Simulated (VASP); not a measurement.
# Mn3IrN (P4/mmm) in VASP: notebook

Runs on Mn3IrN. Level: PBEsol. Tasks: single point.

Program: VASP 6.6.1. These are calculated values, not measurements. Logs are shortened: lines on timing, memory, paths and dates and some standing lists are left out, and cuts for length are marked.

### 1 The cell of the first run

The structure is tetragonal, space group P4/mmm (No. 123). Conventional cell: a = 3.880 Å, b = 3.880 Å, c = 3.612 Å, α = 90.00°, β = 90.00°, γ = 90.00°. Mn (site symmetry mmm) has 2 N at 1.94 Å and 8 Mn at 2.65 to 2.74 Å and 4 Ir at 2.65 Å within 2.8 Å. Within 2.4 Å of Mn (site symmetry 4/mmm) lie 2 N at 1.81 Å. Within 3.7 Å of Ir (site symmetry 4/mmm) lie 12 Mn at 2.65 to 2.74 Å and 8 N at 3.28 Å and 2 Ir at 3.61 Å. Within 2.4 Å of N (site symmetry 4/mmm) lie 6 Mn at 1.81 to 1.94 Å.

### 2 Single point, PBEsol (biaxial strain in the a-b plane: +4.5 %)

The input, INCAR:

```
PREC     = Accurate       # precision mode
ENCUT    = 520            # plane-wave cutoff, eV
EDIFF    = 1E-6           # SCF threshold, eV
ISMEAR   = 0              # smearing method
SIGMA    = 0.1            # smearing width, eV
LREAL    = False          # projectors in reciprocal space
LASPH    = True           # aspherical terms in the spheres
NELM     = 100            # most SCF steps
ALGO     = Normal         # electronic algorithm
ISIF     = 2              # what is computed and relaxed
LWAVE    = False          # write WAVECAR
LCHARG   = True           # write CHGCAR
GGA      = PS             # functional
LELF     = True           # ELF
LVHAR    = True         
NBANDS   = 34             # bands
```

The input, KPOINTS:

```
Automatic mesh
0
Gamma
  10 10 10
```

The input, POSCAR:

```
Mn3IrN
1.0
    3.8797708090      0.0000000000      0.0000000000
    0.0000000000      3.8797708090      0.0000000000
    0.0000000000      0.0000000000      3.6124564567
Mn Ir N
3 1 1
Direct
    0.0000000000      0.5000000000      0.5000000000
    0.5000000000      0.0000000000      0.5000000000
    0.5000000000      0.5000000000      0.0000000000
    0.0000000000      0.0000000000      0.0000000000
    0.5000000000      0.5000000000      0.5000000000
```

Potentials or basis: VASP PAW PBE potentials, release 64 (Mn_pv, Ir, N).

Run with:

```sh
> cat potpaw_PBE.64/Mn_pv/POTCAR potpaw_PBE.64/Ir/POTCAR potpaw_PBE.64/N/POTCAR > POTCAR
> mpirun -np 1 vasp_std > vasp.out
```

OUTCAR:

```text
PREC = Accurate
   ENCUT = 520
   EDIFF = 1E-6
   ISMEAR = 0
   LREAL = False
   LASPH = True
   NELM = 100
   ISIF = 2
   GGA = PS

 ion  position               nearest neighbor table
   1  0.000  0.500  0.500-   5 1.94   5 1.94   3 2.65   3 2.65   4 2.65   4 2.65   4 2.65   3 2.65
                             4 2.65   3 2.65   2 2.74   2 2.74   2 2.74   2 2.74
   2  0.500  0.000  0.500-   5 1.94   5 1.94   3 2.65   3 2.65   4 2.65   3 2.65   4 2.65   3 2.65
                             4 2.65   4 2.65   1 2.74   1 2.74   1 2.74   1 2.74
   3  0.500  0.500  0.000-   5 1.81   5 1.81   1 2.65   1 2.65   2 2.65   2 2.65   2 2.65   2 2.65
                             1 2.65   1 2.65   4 2.74   4 2.74   4 2.74   4 2.74
   4  0.000  0.000  0.000-   1 2.65   2 2.65   1 2.65   2 2.65   1 2.65   1 2.65   2 2.65   2 2.65
                             3 2.74   3 2.74   3 2.74   3 2.74
   5  0.500  0.500  0.500-   3 1.81   3 1.81   1 1.94   2 1.94   2 1.94   1 1.94

  LATTYP: Found a simple tetragonal cell.
 ALAT       =     3.8797708090
 C/A-ratio  =     0.9311004785

  Lattice vectors:

 A1 = (   3.8797708090,   0.0000000000,   0.0000000000)
 A2 = (   0.0000000000,   3.8797708090,   0.0000000000)
 A3 = (   0.0000000000,   0.0000000000,   3.6124564567)

Analysis of symmetry for initial positions (statically):
=====================================================================
 Subroutine PRICEL returns:
 Original cell was already a primitive cell.

 Routine SETGRP: Setting up the symmetry group for a
 simple tetragonal supercell.

 Subroutine GETGRP returns: Found 16 space group operations
 (whereof 16 operations were pure point group operations)
 out of a pool of 16 trial point group operations.

The static configuration has the point symmetry D_4h.

Analysis of symmetry for dynamics (positions and initial velocities):
=====================================================================
 Subroutine PRICEL returns:
 Original cell was already a primitive cell.

 Routine SETGRP: Setting up the symmetry group for a
 simple tetragonal supercell.

 Subroutine GETGRP returns: Found 16 space group operations
 (whereof 16 operations were pure point group operations)
 out of a pool of 16 trial point group operations.

The dynamic configuration has the point symmetry D_4h.

 Subroutine INISYM returns: Found 16 space group operations
 (whereof 16 operations are pure point group operations),
 and found     1 'primitive' translations

----------------------------------------------------------------------------------------

                                     Primitive cell

  volume of cell :      54.3769

  direct lattice vectors                    reciprocal lattice vectors
     3.879770809  0.000000000  0.000000000     0.257747184  0.000000000  0.000000000
     0.000000000  3.879770809  0.000000000     0.000000000  0.257747184  0.000000000
     0.000000000  0.000000000  3.612456457     0.000000000  0.000000000  0.276819946

  length of vectors
     3.879770809  3.879770809  3.612456457     0.257747184  0.257747184  0.276819946

  position of ions in fractional coordinates (direct lattice)
     0.000000000  0.500000000  0.500000000
     0.500000000  0.000000000  0.500000000
     0.500000000  0.500000000  0.000000000
     0.000000000  0.000000000  0.000000000
     0.500000000  0.500000000  0.500000000

  ion indices of the primitive-cell ions
   primitive index   ion index
                 1           1
                 2           2
                 3           3
                 4           4
                 5           5

----------------------------------------------------------------------------------------

 KPOINTS: Automatic mesh

Automatic generation of k-mesh.
 Grid dimensions read from file:
 generate k-points for:   10   10   10

 Generating k-lattice:

  Cartesian coordinates                     Fractional coordinates (reciprocal lattice)
     0.025774718  0.000000000  0.000000000     0.100000000  0.000000000  0.000000000
     0.000000000  0.025774718  0.000000000     0.000000000  0.100000000  0.000000000
     0.000000000  0.000000000  0.027681995     0.000000000  0.000000000  0.100000000

  Length of vectors
     0.025774718  0.025774718  0.027681995

  Shift w.r.t. Gamma in fractional coordinates (k-lattice)
     0.000000000  0.000000000  0.000000000

 Subroutine IBZKPT returns following result:
 ===========================================

 Found    126 irreducible k-points:

 Following reciprocal coordinates:
            Coordinates               Weight
  0.000000  0.000000  0.000000      1.000000
  0.100000  0.000000  0.000000      4.000000
  0.200000  0.000000  0.000000      4.000000
  0.300000  0.000000  0.000000      4.000000
  0.400000  0.000000  0.000000      4.000000
  0.500000  0.000000  0.000000      2.000000
[... 16 lines left out ...]
  0.100000  0.000000  0.100000      8.000000
  0.200000  0.000000  0.100000      8.000000
 [... further k-points ...]
   k-points           NKPTS =    126   k-points in BZ     NKDIM =    126   number of bands    NBANDS=     34
   number of dos      NEDOS =    301   number of ions     NIONS =      5
   total plane-waves  NPLWV =  25200
   dimension x,y,z NGX =    30 NGY =   30 NGZ =   28
   dimension x,y,z NGXF=    60 NGYF=   60 NGZF=   56
   ions per type =               3   1   1
   NGX,Y,Z   is equivalent  to a cutoff of  12.85, 12.85, 12.89 a.u.
   NGXF,Y,Z  is equivalent  to a cutoff of  25.71, 25.71, 25.77 a.u.
 SYSTEM =  unknown system
   PREC   = accura    normal or accurate (medium, high low for compatibility)
   ISTART =      0    job   : 0-new  1-cont  2-samecut
   ICHARG =      2    charge: 1-file 2-atom 10-const
   ISPIN  =      1    spin polarized calculation?
   LNONCOLLINEAR =      F non collinear calculations
   LSORBIT =      F    spin-orbit coupling
   LASPH  =      T    aspherical Exc in radial PAW
   ENCUT  =  520.0 eV  38.22 Ry    6.18 a.u.   7.21  7.21  6.72*2*pi/ulx,y,z
   NELM   =    100;   NELMIN=  2; NELMDL= -5     # of ELM steps
   EDIFF  = 0.1E-05   stopping-criterion for ELM
   LREAL  =      F    real-space projection
   EDIFFG = 0.1E-04   stopping-criterion for IOM
   NSW    =      0    number of steps for IOM
   IBRION =     -1    ionic relax: 0-MD 1-quasi-New 2-CG
   NFREE  =      0    steps in history (QN), initial steepest desc. (CG)
   ISIF   =      2    stress and relaxation
   ISYM   =      2    0-nonsym 1-usesym 2-fastsym
   POTIM  = 0.5000    time-step for ionic-motion
   TEBEG  =    0.0;   TEEND  =   0.0 temperature during run
   PSTRESS=    0.0 pullay stress
   NELECT =      53.0000    total number of electrons
   NUPDOWN=      -1.0000    fix difference up-down
   EMIN   =  10.00;   EMAX   =-10.00  energy-range for DOS
   EFERMI =   0.00;   METHOD = LEGACY
   ISMEAR =     0;   SIGMA  =   0.10  broadening in eV -4-tet -1-fermi 0-gaus
   EFERMI_NEDOS =   21; number of points for ismear=-14 and -15
   IALGO  =     38    algorithm
   IMIX   =      4    mixing-type and parameters
     AMIX     =   0.40;   BMIX     =  1.00
     AMIX_MAG =   1.60;   BMIX_MAG =  1.00
  volume/ion in A,a.u.               =      10.88        73.39
  Fermi-wavevector in a.u.,A,eV,Ry     =   1.623162  3.067331 35.846656  2.634655
  Thomas-Fermi vector in A             =   2.716657
   LORBIT       =      0    0 simple, 1 ext, 2 COOP (PROOUT), +10 PAW based schemes
   GGA     = PS    functional components
   LHFCALC =     F    Hartree Fock is set to
   AEXX    =    0.0000 exact exchange contribution
   IVDW    =     0    specifies the selected vdW correction
   LEPSILON=     F    determine dielectric tensor
   LRPA    =     F    only Hartree local field effects (RPA)
 non-spin polarized calculation
 Gauss-broadening in eV      SIGMA  =   0.10
  energy-cutoff  :      520.00
  volume of cell :       54.38
 maximum number of plane-waves:      1480
 NGX is ok and might be reduce to    30
   NGX = 15   NGY = 15   NGZ = 13

 number of electron      52.9999928 magnetization

 Free energy of the ion-electron system (eV)
  ---------------------------------------------------
  ext. energy  EPLUGINS =         0.00000000
  ---------------------------------------------------
  free energy    TOTEN  =       -48.42975436 eV

  energy without entropy =      -48.39350060  energy(sigma->0) =      -48.41162748

 E-fermi :   9.6953     XC(G=0): -13.8246

 val. band max:        9.6922967682   @ k =   0.3000   0.1000   0.1000
 cond. band min:       9.6958185367   @ k =   0.4000   0.2000   0.5000
 fundamental gap:      0.0035217685
 Fermi energy:         9.6952703753

 k-point     1 :       0.0000    0.0000    0.0000
  band No.  band energies     occupation
      1     -38.9559      2.00000
      2     -38.8213      2.00000
      3     -38.8213      2.00000
      4     -38.4239      2.00000
      5     -38.4239      2.00000
      6     -38.3535      2.00000
[... 26 lines left out ...]
     33      11.3534      0.00000
     34      13.2399      0.00000

 k-point     2 :       0.1000    0.0000    0.0000
  band No.  band energies     occupation
      1     -38.9545      2.00000
      2     -38.8200      2.00000
      3     -38.8181      2.00000
      4     -38.4257      2.00000
      5     -38.4252      2.00000
      6     -38.3562      2.00000
[... 26 lines left out ...]
     33      11.3520      0.00000
     34      13.2123      0.00000

 k-point     3 :       0.2000    0.0000    0.0000
  band No.  band energies     occupation
      1     -38.9511      2.00000
      2     -38.8166      2.00000
      3     -38.8095      2.00000
      4     -38.4311      2.00000
      5     -38.4287      2.00000
      6     -38.3630      2.00000
[... 26 lines left out ...]
     33      11.3483      0.00000
     34      13.1813      0.00000
[... 704 lines left out ...]
 k-point    23 :       0.1000    0.0000    0.1000
  band No.  band energies     occupation
      1     -38.9546      2.00000
      2     -38.8175      2.00000
      3     -38.8144      2.00000
      4     -38.4258      2.00000
      5     -38.4253      2.00000
      6     -38.3645      2.00000
[... 26 lines left out ...]
     33      11.0985      0.00000
     34      13.2990      0.00000

 k-point    24 :       0.2000    0.0000    0.1000
  band No.  band energies     occupation
      1     -38.9548      2.00000
      2     -38.8140      2.00000
      3     -38.8030      2.00000
      4     -38.4312      2.00000
      5     -38.4289      2.00000
      6     -38.3786      2.00000
[... 26 lines left out ...]
     33      11.1302      0.00000
     34      13.2503      0.00000

 [... further k-points ...]

------------------------ aborting loop because EDIFF is reached ----------------------------------------

  FORCE on cell =-STRESS in cart. coord.  units (eV):
  Direction    XX          YY          ZZ          XY          YZ          ZX
  --------------------------------------------------------------------------------------
  -------------------------------------------------------------------------------------
  Total       -8.4062454     -8.4062454      1.0709344      0.0000000     -0.0000000      0.0000000
  in kB     -247.6839602   -247.6839602     31.5543111      0.0000000     -0.0000000      0.0000000
  external PRESSURE =    -154.6045365 kB  Pullay stress =       0.0000000 kB

 VOLUME and BASIS-vectors are now :
 -----------------------------------------------------------------------------
  energy-cutoff  :      520.00
  volume of cell :       54.38
      direct lattice vectors                 reciprocal lattice vectors
     3.879770809  0.000000000  0.000000000     0.257747184  0.000000000  0.000000000
     0.000000000  3.879770809  0.000000000     0.000000000  0.257747184  0.000000000
     0.000000000  0.000000000  3.612456457     0.000000000  0.000000000  0.276819946

 POSITION                                       TOTAL-FORCE (eV/Angst)
 -----------------------------------------------------------------------------------
      0.00000      1.93989      1.80623         0.000000      0.000000      0.000000
      1.93989      0.00000      1.80623         0.000000      0.000000      0.000000
      1.93989      1.93989      0.00000         0.000000      0.000000      0.000000
      0.00000      0.00000      0.00000         0.000000      0.000000      0.000000
      1.93989      1.93989      1.80623         0.000000      0.000000      0.000000
 -----------------------------------------------------------------------------------
    total drift:                                0.000000      0.000000     -0.000000

  FREE ENERGIE OF THE ION-ELECTRON SYSTEM (eV)
  ---------------------------------------------------
  free  energy   TOTEN  =       -48.4297543577 eV

  energy  without entropy=      -48.3935006040  energy(sigma->0) =      -48.41162748
```

It took 6 min on 1 thread of Intel Xeon 8259CL, shared host; peak memory 0.33 GiB.

What came out:

- Free energy: -48.4298 eV
- Pressure: -15.5 GPa
- Band gap on the k mesh: zero (an odd number of electrons rules out a gap without spin polarisation)

Caveat: the cell differs from its parent crystal (biaxial strain in the a-b plane: +4.5 %); the stress differs along the axes, from -25 to 3 GPa; the PAW data sets were made with another functional, which shifts forces and pressure a little; spin-orbit coupling is left out, which moves the levels of the heavy elements; the run has no spin polarisation.

### 3 Single point, PBEsol (biaxial strain in the a-b plane: +4.5 %, then relaxed in part)

INCAR, as its differences from that of step 2:

```diff
@@ -11,6 +11,4 @@
 LWAVE    = False          # write WAVECAR
-LCHARG   = True           # write CHGCAR
+LCHARG   = False          # write CHGCAR
 GGA      = PS             # functional
-LELF     = True           # ELF
-LVHAR    = True         
 NBANDS   = 34             # bands
```

The input, KPOINTS:

```
regular mesh
0
Gamma
  10 10 10
```

POSCAR, as its differences from that of step 2:

```diff
@@ -4,3 +4,3 @@
     0.0000000000      3.8797708090      0.0000000000
-    0.0000000000      0.0000000000      3.6124564567
+    0.0000000000      0.0000000000      3.6270667962
 Mn Ir N
```

Potentials or basis: VASP PAW PBE potentials, release 64 (Mn_pv, Ir, N).

Run with:

```sh
> cat potpaw_PBE.64/Mn_pv/POTCAR potpaw_PBE.64/Ir/POTCAR potpaw_PBE.64/N/POTCAR > POTCAR
> mpirun -np 1 vasp_std > vasp.out
```

Wall time 6.7 min (1 thread of Intel Xeon 8259CL, shared host); peak memory 0.33 GiB.

It converged, with:

| Item | Value |
| --- | --- |
| Free energy | -48.4324 eV |
| Pressure | -16.7 GPa |
| Band gap on the k mesh | zero (an odd number of electrons rules out a gap without spin polarisation) |

Stress tensor (GPa, compression positive):
```
-25.31   0.00   0.00
  0.00 -25.31   0.00
  0.00   0.00   0.50
```

Levels at points of the mesh, in eV from the Fermi level:
```
           k point  band 25  band 26  band 27  band 28  band 29  band 30
(0.00, 0.00, 0.00)     0.63     0.71     0.77     0.84     0.87     0.87
(0.50, 0.00, 0.00)    -0.58    -0.50    -0.34     0.01     0.37     0.42
(0.50, 0.50, 0.00)    -0.62    -0.60    -0.60    -0.38    -0.19     0.95
(0.00, 0.00, 0.50)    -0.58    -0.58    -0.53     0.00     0.33     0.63
(0.50, 0.00, 0.50)    -0.49    -0.37    -0.35    -0.31    -0.04     0.86
(0.50, 0.50, 0.50)    -0.31     0.40     0.44     0.44     0.71     0.71
```

Caveat: the cell differs from its parent crystal (biaxial strain in the a-b plane: +4.5 %, then relaxed in part); the stress differs along the axes, from -25 to 1 GPa; the PAW data sets were made with another functional, which shifts forces and pressure a little; spin-orbit coupling is left out, which moves the levels of the heavy elements; the run has no spin polarisation. Spin polarisation is off, so any magnetic state and its effect on volume and gap are missing.
